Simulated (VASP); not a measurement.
**CrBr2 under changes of volume**

One of the cells (30.148 Å³/atom); the others are scaled copies at fixed shape and fractional positions:

```
Br Cr
1.0
     3.76947   -1.84318    0.00000
     3.76947    1.84318    0.00000
    -0.73166    0.00000    6.50877
Br Cr
2 1
Direct
  0.35423 0.35423 0.76677
  0.64577 0.64577 0.23323
  0.00000 0.00000 0.00000
```

The cell is a database's computed one.

```yaml
Program: VASP 6.6.1
Functional: PBEsol
Potentials_or_basis: VASP PAW PBE potentials, release 64 (Br, Cr_pv)
Cutoff: 520 eV
k_mesh: 8 × 8 × 4
Occupations: fermi-dirac, width 0.05 eV
Spin: collinear spin, ferromagnetic start
Starting_moments: "[0.0, 0.0, 3.0] μB"
```

```csv
volume (Å³/atom),energy over the lowest point (meV/atom),pressure (GPa),largest force (eV/Å)
27.783,0.00,0.0,0.075
28.374,1.67,-0.9,0.114
28.966,?,?,?
30.148,23.33,-2.9,0.506
30.739,35.10,-3.5,0.618
31.330,48.71,-3.9,0.721
```

What does the run at 28.966 Å³/atom give?

Energy over the lowest point 6.34 meV/atom; pressure -1.7 GPa; largest force 0.253 eV/Å.

Worked out: A Birch-Murnaghan fit of order 3 (a polynomial in V^(-2/3)) to the other rows has its minimum at 27.77 Å³/atom, just outside them, with B0 = V·E''(V) = 43 GPa and B' = 4.6 at fixed shape and positions, which overstates the stiffness. It gives 6.34 meV/atom at 28.966 Å³/atom, against the run's 6.34, and -dE/dV = -1.6 GPa, against -1.7.

Energies are extrapolated to zero smearing.

Caveats: the PAW data sets were made with another functional, which shifts forces and pressure a little; this functional lacks dispersion, which binds the layers, so the pressure and a relaxed spacing across them are unreliable.

Run times: 6 timed runs behind this (PBEsol equation of state; inputs of 3 atoms) took 4.1 to 4.6 min of wall time each (median 4.4 min), on one MPI rank of Intel Xeon Platinum 8488C (Sapphire Rapids). Launch command: `mpirun -np 1 vasp_std > vasp.out`. The hosts were shared, so the times are rough.
